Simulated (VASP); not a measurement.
# Li2MnP2O7 (P-1) in VASP: single point with PBEsol+U

Aim: the single point of Li2MnP2O7 with PBEsol+U.

All numbers are computed with VASP 6.6.1; they aren't measurements. Logs are shortened: lines on timing, memory, paths and dates and some standing lists are left out, and cuts for length are marked.

**1. The cell of the first run**

The typed cell holds 24 atoms: a = 5.126 Å, b = 5.157 Å, c = 13.344 Å, α = 80.07°, β = 89.96°, γ = 60.24°.

**2. Single point, PBEsol+U, collinear spin, ferromagnetic start**

The input, INCAR:

```
  PREC = Accurate
  ENCUT = 520
  EDIFF = 1E-6
  ISMEAR = -1
  SIGMA = 0.02
  LREAL = Auto
  LASPH = True
  NELM = 150
  ALGO = Normal
  ISIF = 2
  LWAVE = False
  LCHARG = False
  ISPIN = 2
  MAGMOM = 5 5 0 0 0 0 0 0 0 0 0 0 0 0 0 0 0 0 0 0 0 0 0 0
  LORBIT = 11
  LMAXMIX = 4
  LDAU = True
  LDAUTYPE = 2
  LDAUL = 2 -1 -1 -1
  LDAUU = 3.9 0 0 0
  LDAUJ = 0 0 0 0
  LDAUPRINT = 1
  GGA = PS
  NBANDS = 93
  KPAR = 4
```

The input, KPOINTS:

```
Automatic mesh
0
Gamma
  4 4 2
```

The input, POSCAR:

```
Li2MnP2O7
1.0
    5.1260797624      0.0000000000      0.0000000000
    2.5595811905      4.4774162464      0.0000000000
    0.0082781561      2.6459105752     13.0788870924
Mn P O Li
2 4 14 4
Direct
    0.0000000000      0.5000000000      0.0000000000
    0.5000000000      0.5000000000      0.5000000000
    0.2934483068      0.9153010952      0.8713557221
    0.2084556362      0.0846490986      0.6287339566
    0.7915443638      0.9153509014      0.3712660434
    0.7065516932      0.0846989048      0.1286442779
    0.9056908680      0.1190535284      0.5951562812
    0.0252017359      0.8805928531      0.9050992203
    0.9747982641      0.1194071469      0.0949007797
    0.0943091320      0.8809464716      0.4048437188
    0.2115947820      0.3832083912      0.5987706242
    0.5949165060      0.6169528125      0.9010845470
    0.4050834940      0.3830471875      0.0989154530
    0.7884052180      0.6167916088      0.4012293758
    0.7050929586      0.8170531232      0.0943687442
    0.5225808077      0.1829735948      0.4055088804
    0.4774191923      0.8170264052      0.5944911196
    0.2949070414      0.1829468768      0.9056312558
    0.2460044693      1.0003488723      0.7500506299
    0.7539955307     -0.0003488723      0.2499493701
    0.3633145268      0.7679303359      0.1031459879
    0.1316017985      0.2323794247      0.3968268967
    0.8683982015      0.7676205753      0.6031731033
    0.6366854732      0.2320696641      0.8968540121
```

Potentials or basis: VASP PAW PBE potentials, release 64 (Mn_pv, P, O, Li_sv).

Launch:

```bash
cat potpaw_PBE.64/Mn_pv/POTCAR potpaw_PBE.64/P/POTCAR potpaw_PBE.64/O/POTCAR potpaw_PBE.64/Li_sv/POTCAR > POTCAR
mpirun -np 4 vasp_std > vasp.out
```

OUTCAR:

```text
PREC = Accurate
   ENCUT = 520
   EDIFF = 1E-6
   ISMEAR = -1
   LREAL = Auto
   LASPH = True
   NELM = 150
   ISIF = 2
   ISPIN = 2
   LORBIT = 11
   GGA = PS

 ion  position               nearest neighbor table
   1  0.000  0.500  0.000-  15 2.19  18 2.19   8 2.21   9 2.21  13 2.21  12 2.21
   2  0.500  0.500  0.500-  16 2.19  17 2.19   7 2.21  10 2.21  11 2.21  14 2.21
   3  0.293  0.915  0.871-   8 1.53  18 1.53  12 1.53  19 1.59
   4  0.208  0.085  0.629-   7 1.53  17 1.53  11 1.53  19 1.59
   5  0.792  0.915  0.371-  10 1.53  16 1.53  14 1.53  20 1.59
   6  0.707  0.085  0.129-   9 1.53  15 1.53  13 1.53  20 1.59
   7  0.906  0.119  0.595-   4 1.53  23 1.90   2 2.21
   8  0.025  0.881  0.905-   3 1.53  24 1.90   1 2.21
   9  0.975  0.119  0.095-   6 1.53  21 1.90   1 2.21
  10  0.094  0.881  0.405-   5 1.53  22 1.90   2 2.21
  11  0.212  0.383  0.599-   4 1.53  23 1.90   2 2.21
  12  0.595  0.617  0.901-   3 1.53  24 1.90   1 2.21
  13  0.405  0.383  0.099-   6 1.53  21 1.90   1 2.21
  14  0.788  0.617  0.401-   5 1.53  22 1.90   2 2.21
  15  0.705  0.817  0.094-   6 1.53  21 1.89   1 2.19
  16  0.523  0.183  0.406-   5 1.53  22 1.89   2 2.19
  17  0.477  0.817  0.594-   4 1.53  23 1.89   2 2.19
  18  0.295  0.183  0.906-   3 1.53  24 1.89   1 2.19
  19  0.246  0.000  0.750-   4 1.59   3 1.59
  20  0.754  1.000  0.250-   5 1.59   6 1.59
  21  0.363  0.768  0.103-  15 1.89  13 1.90   9 1.90
  22  0.132  0.232  0.397-  16 1.89  14 1.90  10 1.90
  23  0.868  0.768  0.603-  17 1.89  11 1.90   7 1.90
  24  0.637  0.232  0.897-  18 1.89  12 1.90   8 1.90

  LATTYP: Found a triclinic cell.
 ALAT       =     8.8947535394
 B/A-ratio  =     0.5763037435
 C/A-ratio  =     1.9654739389
 COS(alpha) =     0.0000778368
 COS(beta)  =     0.3340916246
 COS(gamma) =     0.8640667691

  Lattice vectors:

 A1 = (  -7.6856609529,  -4.4774162464,   0.0000000000)
 A2 = (  -5.1260797624,   0.0000000000,   0.0000000000)
 A3 = (  -0.0013607747, -11.6007430680, -13.0788870924)

Analysis of symmetry for initial positions (statically):
=====================================================================
 Subroutine PRICEL returns:
 Original cell was already a primitive cell.

 Routine SETGRP: Setting up the symmetry group for a
 triclinic supercell.

 Subroutine GETGRP returns: Found  2 space group operations
 (whereof  2 operations were pure point group operations)
 out of a pool of  2 trial point group operations.

The static configuration has the point symmetry S_2 .

Analysis of symmetry for dynamics (positions and initial velocities):
=====================================================================
[... 275 lines left out ...]
  ext. energy  EPLUGINS =         0.00000000
  ---------------------------------------------------
  free energy    TOTEN  =      -174.01775135 eV

  energy without entropy =     -174.01775135  energy(sigma->0) =     -174.01775135

 E-fermi :   2.2752     XC(G=0):  -9.1561

 val. band max:        1.7314867448   @ k =   0.0000   0.5000   0.0000
 cond. band min:       5.8297810441   @ k =   0.0000   0.0000   0.0000
 fundamental gap:      4.0982942993
 Fermi energy:         2.2752142434

 spin component 1

 k-point     1 :       0.0000    0.0000    0.0000
  band No.  band energies     occupation
      1     -46.5016      1.00000
      2     -46.4976      1.00000
      3     -46.4846      1.00000
      4     -46.4801      1.00000
      5     -46.4707      1.00000
      6     -46.4667      1.00000
[... 1709 lines left out ...]
     82       8.9926      0.00000
     83       9.0761      0.00000
 Fermi energy:         2.2752142434

 spin component 2

 k-point     1 :       0.0000    0.0000    0.0000
  band No.  band energies     occupation
      1     -41.5401      1.00000
      2     -41.5363      1.00000
      3     -41.5218      1.00000
      4     -41.5175      1.00000
      5     -41.5044      1.00000
      6     -41.5006      1.00000
[... 1709 lines left out ...]
     82       9.1088      0.00000
     83       9.2489      0.00000
 [bands above 83 left out]

------------------------ aborting loop because EDIFF is reached ----------------------------------------

  FORCE on cell =-STRESS in cart. coord.  units (eV):
  Direction    XX          YY          ZZ          XY          YZ          ZX
  --------------------------------------------------------------------------------------
  -------------------------------------------------------------------------------------
  Total       -1.5638117     -3.0462180      1.1185958      0.0538959      1.1864211     -0.0341708
  in kB       -8.3466350    -16.2587796      5.9703550      0.2876623      6.3323632     -0.1823821
  external PRESSURE =      -6.2116865 kB  Pullay stress =       0.0000000 kB

 VOLUME and BASIS-vectors are now :
 -----------------------------------------------------------------------------
  energy-cutoff  :      520.00
  volume of cell :      300.18
      direct lattice vectors                 reciprocal lattice vectors
     5.126079762  0.000000000  0.000000000     0.195080851 -0.111520852  0.022437635
     2.559581190  4.477416246  0.000000000     0.000000000  0.223343095 -0.045183191
     0.008278156  2.645910575 13.078887092     0.000000000  0.000000000  0.076459105

 POSITION                                       TOTAL-FORCE (eV/Angst)
 -----------------------------------------------------------------------------------
      1.27979      2.23871      0.00000        -0.000000      0.000000      0.000000
      3.84697      3.56166      6.53944        -0.000000     -0.000000      0.000000
      3.85424      6.40371     11.39636         0.001974      0.023143     -0.115626
      1.29043      2.04258      8.22314         0.004869     -0.023563      0.113122
      6.40351      5.08074      4.85575        -0.004869      0.023563     -0.113122
      3.83970      0.71961      1.68252        -0.001974     -0.023143      0.115626
[... 16 lines left out ...]
      6.42126      5.03290      7.88883         0.005481      0.000750     -0.003208
      3.86513      3.41207     11.72985         0.006012     -0.000479      0.003221
 -----------------------------------------------------------------------------------
    total drift:                               -0.000000      0.000000      0.000000

  FREE ENERGIE OF THE ION-ELECTRON SYSTEM (eV)
  ---------------------------------------------------
  free  energy   TOTEN  =      -174.0177513467 eV

  energy  without entropy=     -174.0177513467  energy(sigma->0) =     -174.01775135

 total charge

# of ion       s       p       d       tot
------------------------------------------
    1        0.171   6.151   4.922  11.244
    2        0.170   6.151   4.922  11.244
    3        0.908   1.503   0.000   2.411
    4        0.908   1.504   0.000   2.411
    5        0.908   1.504   0.000   2.411
    6        0.908   1.503   0.000   2.411
[... 16 lines left out ...]
   23        2.024   0.063   0.000   2.088
   24        2.024   0.063   0.000   2.087
--------------------------------------------------
tot         33.838  69.135   9.845 112.818

 magnetization (x)

# of ion       s       p       d       tot
------------------------------------------
    1        0.021   0.021   4.610   4.652
    2        0.021   0.021   4.610   4.652
    3        0.003   0.006   0.000   0.010
    4        0.003   0.006   0.000   0.010
    5        0.003   0.006   0.000   0.010
    6        0.003   0.006   0.000   0.010
[... 16 lines left out ...]
   23        0.000   0.000   0.000   0.000
   24        0.000   0.000   0.000   0.000
--------------------------------------------------
tot          0.097   0.209   9.220   9.526
```

OSZICAR:

```text
N       E                     dE             d eps       ncg     rms          rms(c)
DAV:   1     0.143023952698E+04    0.14302E+04   -0.72851E+04  7784   0.157E+03
DAV:   2    -0.335554221111E+02   -0.14638E+04   -0.13791E+04  8525   0.421E+02
DAV:   3    -0.183045555001E+03   -0.14949E+03   -0.14819E+03  9372   0.146E+02
[... 11 lines left out ...]
DAV:  15    -0.174017632977E+03   -0.19595E-03   -0.18947E-04  8464   0.557E-02    0.356E-02
DAV:  16    -0.174017714407E+03   -0.81430E-04   -0.47956E-05  8648   0.250E-02    0.136E-02
DAV:  17    -0.174017747674E+03   -0.33267E-04   -0.27213E-05  7624   0.169E-02    0.581E-03
DAV:  18    -0.174017750955E+03   -0.32812E-05   -0.33587E-06  7520   0.633E-03    0.350E-03
DAV:  19    -0.174017751347E+03   -0.39143E-06   -0.77841E-07  5712   0.466E-03
   1 F= -.17401775E+03 E0= -.17401775E+03  d E =-.501501E-13  mag=    10.0000
```

Wall time 8.1 min (4 MPI ranks of Intel Xeon 6975P-C (Granite Rapids), shared host); peak memory 0.97 GiB.

Results:

```
Free energy                                           : -174.0178 eV
Largest force                                         : 0.118 eV/Å
Band gap on the k mesh                                : 4.10 eV (least direct gap 4.31 eV)
Net moment                                            : 10.00 μB per cell
Site moments                                          : Mn +4.65; P +0.01; O +0.01; Li +0.00 μB
Valence electrons inside the program's atomic spheres : Mn 11.24; P 2.41; O 5.15, 5.26 (each value once); Li 2.09
```

Forces in eV/Å, atoms in the order of the input:
```
Mn   0.000  0.000  0.000
Mn   0.000  0.000  0.000
P    0.002  0.023 -0.116
P    0.005 -0.024  0.113
P   -0.005  0.024 -0.113
P   -0.002 -0.023  0.116
O   -0.044  0.050 -0.036
O   -0.040 -0.050  0.034
O    0.040  0.050 -0.034
O    0.044 -0.050  0.036
O    0.051  0.022 -0.034
O    0.051 -0.019  0.031
O   -0.051  0.019 -0.031
O   -0.051 -0.022  0.034
O    0.026 -0.061 -0.037
O    0.026  0.065  0.039
O   -0.026 -0.065 -0.039
O   -0.026  0.061  0.037
O    0.002  0.000 -0.002
O   -0.002  0.000  0.002
Li  -0.006  0.000 -0.003
Li  -0.005 -0.001  0.003
Li   0.005  0.001 -0.003
Li   0.006  0.000  0.003
```

Eigenvalues of the final occupation matrices:
```csv
site,spin,trace,eigenvalues
site 1 d,1,4.78,0.94 0.94 0.94 0.98 0.98
site 1 d,2,0.16,0.01 0.01 0.02 0.06 0.06
site 2 d,1,4.78,0.94 0.94 0.94 0.98 0.98
site 2 d,2,0.16,0.01 0.01 0.02 0.06 0.06
```

Caveat: the cutoff is under 1.25 times the usual one of these potentials, so pressure, stress and relaxed cells hold a basis-set (Pulay) error; the PAW data sets were made with another functional, which shifts forces and pressure a little; only a ferromagnetic start was run, and an antiferromagnetic order may lie lower in energy. The state reached can hang on the start; a lower one may exist.
